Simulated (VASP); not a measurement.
# CrIr3 (Pm-3m) in VASP: relaxation of volume and atoms at fixed shape with r2SCAN

Aim: the relaxation of volume and atoms at fixed shape of CrIr3 with r2SCAN.

All numbers are computed with VASP 6.6.1; they aren't measurements. Logs are shortened: lines on timing, memory, paths and dates and some standing lists are left out, and cuts for length are marked.

### Step 1. The cell of the first run

The structure is cubic, space group Pm-3m (No. 221). Conventional cell: a = 3.814 Å, b = 3.814 Å, c = 3.814 Å, α = 90.00°, β = 90.00°, γ = 90.00°. Cr (site symmetry m-3m) has 12 Ir at 2.70 Å within 3.6 Å. Ir (site symmetry 4/mmm) has 4 Cr at 2.70 Å and 8 Ir at 2.70 Å within 3.6 Å.

### Step 2. Relaxation of volume and atoms at fixed shape, r2SCAN, collinear spin, ferromagnetic start

Contents of POSCAR:

```
CrIr3
1.0
    3.8141370000      0.0000000000      0.0000000000
    0.0000000000      3.8141370000      0.0000000000
    0.0000000000      0.0000000000      3.8141370000
Cr Ir
1 3
Direct
    0.0000000000      0.0000000000      0.0000000000
    0.0000000000      0.5000000000      0.5000000000
    0.5000000000      0.5000000000      0.0000000000
    0.5000000000      0.0000000000      0.5000000000
```

Contents of INCAR.step1:

```
ALGO     = Normal         # electronic algorithm
EDIFF    = 1E-4           # SCF threshold, eV
ENCUT    = 600            # plane-wave cutoff, eV
GGA      = PE             # functional
ISMEAR   = -1             # smearing method
ISPIN    = 2              # spin polarisation
LASPH    = True           # aspherical terms in the spheres
LCHARG   = False          # write CHGCAR
LMAXMIX  = 4              # l up to which the mixer works
LREAL    = False          # projectors in reciprocal space
LWAVE    = True           # write WAVECAR
MAGMOM   = 3 0 0 0        # initial moments
NELM     = 150            # most SCF steps
PREC     = Accurate       # precision mode
SIGMA    = 0.1            # smearing width, eV
```

Contents of INCAR.step2:

```
ALGO     = Normal         # electronic algorithm
EDIFF    = 1E-6           # SCF threshold, eV
EDIFFG   = -0.03          # ionic threshold
ENCUT    = 600            # plane-wave cutoff, eV
IBRION   = 2              # ionic algorithm
ISIF     = 8              # what is computed and relaxed
ISMEAR   = -1             # smearing method
ISPIN    = 2              # spin polarisation
ISTART   = 1            
LASPH    = True           # aspherical terms in the spheres
LCHARG   = False          # write CHGCAR
LMAXMIX  = 4              # l up to which the mixer works
LMIXTAU  = True         
LORBIT   = 11             # projections on sites
LREAL    = False          # projectors in reciprocal space
LWAVE    = False          # write WAVECAR
MAGMOM   = 3 0 0 0        # initial moments
METAGGA  = R2SCAN         # meta-GGA
NELM     = 150            # most SCF steps
NSW      = 80             # ionic steps
PREC     = Accurate       # precision mode
SIGMA    = 0.1            # smearing width, eV
```

Contents of KPOINTS:

```
k-points
0
Gamma
  5 5 5
```

Potentials or basis: VASP PAW PBE potentials, release 64 (Cr_pv, Ir).

On the command line:

```sh
> cat potpaw_PBE.64/Cr_pv/POTCAR potpaw_PBE.64/Ir/POTCAR > POTCAR
> cp INCAR.step1 INCAR
> mpirun -np 1 vasp_std > vasp.out
> cp INCAR.step2 INCAR
> mpirun -np 1 vasp_std > vasp.out
```

OUTCAR:

```text
EDIFF = 1E-6
   EDIFFG = -0.03
   ENCUT = 600
   IBRION = 2
   ISIF = 8
   ISMEAR = -1
   ISPIN = 2
   ISTART = 1
   LASPH = True
   LORBIT = 11
   LREAL = False
   METAGGA = R2SCAN
   NELM = 150
   NSW = 80
   PREC = Accurate

 ion  position               nearest neighbor table
   1  0.000  0.000  0.000-   2 2.70   3 2.70   4 2.70   2 2.70   4 2.70   2 2.70   3 2.70   2 2.70
                             3 2.70   4 2.70   4 2.70   3 2.70
   2  0.000  0.500  0.500-   1 2.70   3 2.70   4 2.70   1 2.70   3 2.70   1 2.70   4 2.70   1 2.70
                             3 2.70   4 2.70   3 2.70   4 2.70
   3  0.500  0.500  0.000-   1 2.70   2 2.70   4 2.70   2 2.70   4 2.70   1 2.70   4 2.70   4 2.70
                             1 2.70   2 2.70   2 2.70   1 2.70
   4  0.500  0.000  0.500-   1 2.70   2 2.70   3 2.70   1 2.70   3 2.70   2 2.70   3 2.70   3 2.70
                             1 2.70   2 2.70   1 2.70   2 2.70

  LATTYP: Found a simple cubic cell.
 ALAT       =     3.8141370000

  Lattice vectors:

 A1 = (   3.8141370000,   0.0000000000,   0.0000000000)
 A2 = (   0.0000000000,   3.8141370000,   0.0000000000)
 A3 = (   0.0000000000,   0.0000000000,   3.8141370000)

Analysis of symmetry for initial positions (statically):
=====================================================================
 Subroutine PRICEL returns:
 Original cell was already a primitive cell.

 Routine SETGRP: Setting up the symmetry group for a
 simple cubic supercell.

 Subroutine GETGRP returns: Found 48 space group operations
 (whereof 48 operations were pure point group operations)
 out of a pool of 48 trial point group operations.

The static configuration has the point symmetry O_h .

Analysis of symmetry for dynamics (positions and initial velocities):
=====================================================================
 Subroutine PRICEL returns:
 Original cell was already a primitive cell.

 Routine SETGRP: Setting up the symmetry group for a
 simple cubic supercell.

 Subroutine GETGRP returns: Found 48 space group operations
 (whereof 48 operations were pure point group operations)
 out of a pool of 48 trial point group operations.

The dynamic configuration has the point symmetry O_h .

Analysis of structural, dynamic, and magnetic symmetry:
=====================================================================
 Subroutine PRICEL returns:
 Original cell was already a primitive cell.

 Routine SETGRP: Setting up the symmetry group for a
 simple cubic supercell.

 Subroutine GETGRP returns: Found 48 space group operations
 (whereof 48 operations were pure point group operations)
 out of a pool of 48 trial point group operations.

The overall configuration has the point symmetry O_h .

 Subroutine INISYM returns: Found 48 space group operations
 (whereof 48 operations are pure point group operations),
 and found     1 'primitive' translations

----------------------------------------------------------------------------------------

                                     Primitive cell

  volume of cell :      55.4867

  direct lattice vectors                    reciprocal lattice vectors
     3.814137000  0.000000000  0.000000000     0.262182507  0.000000000  0.000000000
     0.000000000  3.814137000  0.000000000     0.000000000  0.262182507  0.000000000
     0.000000000  0.000000000  3.814137000     0.000000000  0.000000000  0.262182507

  length of vectors
     3.814137000  3.814137000  3.814137000     0.262182507  0.262182507  0.262182507

  position of ions in fractional coordinates (direct lattice)
     0.000000000  0.000000000  0.000000000
     0.000000000  0.500000000  0.500000000
     0.500000000  0.500000000  0.000000000
     0.500000000  0.000000000  0.500000000

  ion indices of the primitive-cell ions
   primitive index   ion index
                 1           1
                 2           2
                 3           3
                 4           4

----------------------------------------------------------------------------------------

 KPOINTS: k-points

Automatic generation of k-mesh.
 Grid dimensions read from file:
 generate k-points for:    5    5    5

 Generating k-lattice:

  Cartesian coordinates                     Fractional coordinates (reciprocal lattice)
     0.052436501  0.000000000  0.000000000     0.200000000  0.000000000  0.000000000
     0.000000000  0.052436501  0.000000000     0.000000000  0.200000000  0.000000000
     0.000000000  0.000000000  0.052436501     0.000000000  0.000000000  0.200000000

  Length of vectors
     0.052436501  0.052436501  0.052436501

  Shift w.r.t. Gamma in fractional coordinates (k-lattice)
     0.000000000  0.000000000  0.000000000

 Subroutine IBZKPT returns following result:
 ===========================================

 Found     10 irreducible k-points:

 Following reciprocal coordinates:
            Coordinates               Weight
  0.000000  0.000000  0.000000      1.000000
  0.200000  0.000000  0.000000      6.000000
  0.400000  0.000000  0.000000      6.000000
  0.200000  0.200000  0.000000     12.000000
  0.400000  0.200000  0.000000     24.000000
  0.400000  0.400000  0.000000     12.000000
  0.200000  0.200000  0.200000      8.000000
  0.400000  0.200000  0.200000     24.000000
  0.400000  0.400000  0.200000     24.000000
  0.400000  0.400000  0.400000      8.000000
   k-points           NKPTS =     10   k-points in BZ     NKDIM =     10   number of bands    NBANDS=     25
   number of dos      NEDOS =    301   number of ions     NIONS =      4
   total plane-waves  NPLWV =  27000
   dimension x,y,z NGX =    30 NGY =   30 NGZ =   30
   dimension x,y,z NGXF=    60 NGYF=   60 NGZF=   60
   ions per type =               1   3
   NGX,Y,Z   is equivalent  to a cutoff of  13.08, 13.08, 13.08 a.u.
   NGXF,Y,Z  is equivalent  to a cutoff of  26.15, 26.15, 26.15 a.u.
 SYSTEM =  unknown system
   PREC   = accura    normal or accurate (medium, high low for compatibility)
   ISTART =      1    job   : 0-new  1-cont  2-samecut
   ICHARG =      0    charge: 1-file 2-atom 10-const
   ISPIN  =      2    spin polarized calculation?
   LNONCOLLINEAR =      F non collinear calculations
   LSORBIT =      F    spin-orbit coupling
   LASPH  =      T    aspherical Exc in radial PAW
   ENCUT  =  600.0 eV  44.10 Ry    6.64 a.u.   7.62  7.62  7.62*2*pi/ulx,y,z
   NELM   =    150;   NELMIN=  2; NELMDL=  0     # of ELM steps
   EDIFF  = 0.1E-05   stopping-criterion for ELM
   LREAL  =      F    real-space projection
   EDIFFG = -.3E-01   stopping-criterion for IOM
   NSW    =     80    number of steps for IOM
   IBRION =      2    ionic relax: 0-MD 1-quasi-New 2-CG
   NFREE  =      1    steps in history (QN), initial steepest desc. (CG)
   ISIF   =      8    stress and relaxation
   ISYM   =      2    0-nonsym 1-usesym 2-fastsym
   POTIM  = 0.5000    time-step for ionic-motion
   TEBEG  =    0.0;   TEEND  =   0.0 temperature during run
   PSTRESS=    0.0 pullay stress
   NELECT =      39.0000    total number of electrons
   NUPDOWN=      -1.0000    fix difference up-down
   EMIN   =  10.00;   EMAX   =-10.00  energy-range for DOS
   EFERMI =   0.00;   METHOD = LEGACY
   ISMEAR =    -1;   SIGMA  =   0.10  broadening in eV -4-tet -1-fermi 0-gaus
   EFERMI_NEDOS =   21; number of points for ismear=-14 and -15
   IALGO  =     38    algorithm
   IMIX   =      4    mixing-type and parameters
     AMIX     =   0.40;   BMIX     =  1.00
     AMIX_MAG =   1.60;   BMIX_MAG =  1.00
  volume/ion in A,a.u.               =      13.87        93.61
  Fermi-wavevector in a.u.,A,eV,Ry     =   1.455571  2.750630 28.826488  2.118687
  Thomas-Fermi vector in A             =   2.572590
   LORBIT       =     11    0 simple, 1 ext, 2 COOP (PROOUT), +10 PAW based schemes
   METAGGA = R2SCAN    functional components
   LHFCALC =     F    Hartree Fock is set to
   AEXX    =    0.0000 exact exchange contribution
   IVDW    =     0    specifies the selected vdW correction
   LEPSILON=     F    determine dielectric tensor
   LRPA    =     F    only Hartree local field effects (RPA)
 conjugate gradient relaxation of ions
 spin polarized calculation
  energy-cutoff  :      600.00
  volume of cell :       55.49
 maximum number of plane-waves:      1863
   NGX = 15   NGY = 15   NGZ = 15

--------------------------------------- Ionic step        1  -------------------------------------------

 number of electron      38.9999997 magnetization       1.5060349

 Free energy of the ion-electron system (eV)
  ---------------------------------------------------
  ext. energy  EPLUGINS =         0.00000000
  ---------------------------------------------------
  free energy    TOTEN  =      -173.27997581 eV

  energy without entropy =     -173.21772207  energy(sigma->0) =     -173.24884894

------------------------ aborting loop because EDIFF is reached ----------------------------------------

  FORCE on cell =-STRESS in cart. coord.  units (eV):
  Direction    XX          YY          ZZ          XY          YZ          ZX
  --------------------------------------------------------------------------------------
  -------------------------------------------------------------------------------------
  Total       -0.1208176     -0.1208176     -0.1208176      0.0000000     -0.0000000      0.0000000
  in kB       -3.4886069     -3.4886069     -3.4886069      0.0000000     -0.0000000      0.0000000
  external PRESSURE =      -3.4886069 kB  Pullay stress =       0.0000000 kB
[... 61 lines left out ...]
  energy  without entropy=     -173.2180799478  energy(sigma->0) =     -173.24880076

--------------------------------------- Ionic step        3  -------------------------------------------

 number of electron      38.9999997 magnetization       1.5048553

 Free energy of the ion-electron system (eV)
  ---------------------------------------------------
  ext. energy  EPLUGINS =         0.00000000
  ---------------------------------------------------
  free energy    TOTEN  =      -173.28005505 eV

  energy without entropy =     -173.21803670  energy(sigma->0) =     -173.24904587

 E-fermi :   9.7768     XC(G=0): -15.0287

 val. band max:        9.7715339423   @ k =   0.4000   0.0000   0.0000
 cond. band min:       9.8484635576   @ k =   0.4000   0.4000   0.0000
 fundamental gap:      0.0769296153
 Fermi energy:         9.7768417437

 spin component 1

 k-point     1 :       0.0000    0.0000    0.0000
  band No.  band energies     occupation
      1     -36.3736      1.00000
      2     -36.3736      1.00000
      3     -36.3736      1.00000
      4      -0.8246      1.00000
      5       2.1791      1.00000
      6       2.7974      1.00000
[... 269 lines left out ...]
     24      11.0304      0.00000
     25      11.3379      0.00000
 Fermi energy:         9.7768417437

 spin component 2

 k-point     1 :       0.0000    0.0000    0.0000
  band No.  band energies     occupation
      1     -33.1414      1.00000
      2     -33.1414      1.00000
      3     -33.1414      1.00000
      4      -0.8388      1.00000
      5       1.9458      1.00000
      6       3.0022      1.00000
[... 300 lines left out ...]
  FREE ENERGIE OF THE ION-ELECTRON SYSTEM (eV)
  ---------------------------------------------------
  free  energy   TOTEN  =      -173.2800550507 eV

  energy  without entropy=     -173.2180366979  energy(sigma->0) =     -173.24904587

 reached required accuracy - stopping structural energy minimisation

 total charge

# of ion       s       p       d       tot
------------------------------------------
    1        0.527   6.323   4.072  10.922
    2        0.711   0.745   6.979   8.434
    3        0.711   0.745   6.979   8.434
    4        0.711   0.745   6.979   8.434
--------------------------------------------------
tot          2.659   8.557  25.008  36.224

 magnetization (x)

# of ion       s       p       d       tot
------------------------------------------
    1        0.056   0.043   2.367   2.466
    2       -0.019  -0.024  -0.300  -0.344
    3       -0.019  -0.024  -0.300  -0.344
    4       -0.019  -0.024  -0.300  -0.344
--------------------------------------------------
tot         -0.002  -0.030   1.466   1.435
```

It took 3.1 min on 1 thread of Intel Xeon Platinum 8559C (Emerald Rapids), shared host; peak memory 0.22 GiB.

What came out:

- Free energy: -173.2801 eV
- Relaxed volume: 13.85 Å³/atom
- Relaxed cell: a = 3.813 Å, b = 3.813 Å, c = 3.813 Å, α = 90.00°, β = 90.00°, γ = 90.00°
- Space group after relaxing (to 0.1 Å): Pm-3m (No. 221)
- Energy gained by relaxing: 0.0 meV/atom
- Ionic steps: 3
- Pressure after relaxing: 0.0 GPa
- Net moment: 1.50 μB per cell
- Site moments: Cr +2.47; Ir -0.34 μB
- Valence electrons inside the program's atomic spheres: Cr 10.92; Ir 8.43

Final structure:
```xyz
4
Lattice="3.8125 0.0000 0.0000 0.0000 3.8125 0.0000 0.0000 0.0000 3.8125" Properties=species:S:1:pos:R:3 pbc="T T T"
Cr    0.0000    0.0000    0.0000
Ir    0.0000    1.9063    1.9063
Ir    1.9063    1.9063    0.0000
Ir    1.9063    0.0000    1.9063
```

Levels at points of the mesh, in eV from the Fermi level:
Spin up:
```csv
k point,band 17,band 18,band 19,band 20,band 21,band 22,band 23,band 24
"(0.00, 0.00, 0.00)",0.91,1.26,1.38,1.38,1.38,1.46,2.17,2.17
```
Spin down:
```csv
k point,band 17,band 18,band 19,band 20,band 21,band 22
"(0.00, 0.00, 0.00)",2.03,2.03,2.03,2.39,2.39,2.39
```

Caveat: the PAW data sets were made with another functional, which shifts forces and pressure a little; spin-orbit coupling is left out, which moves the levels of the heavy elements.
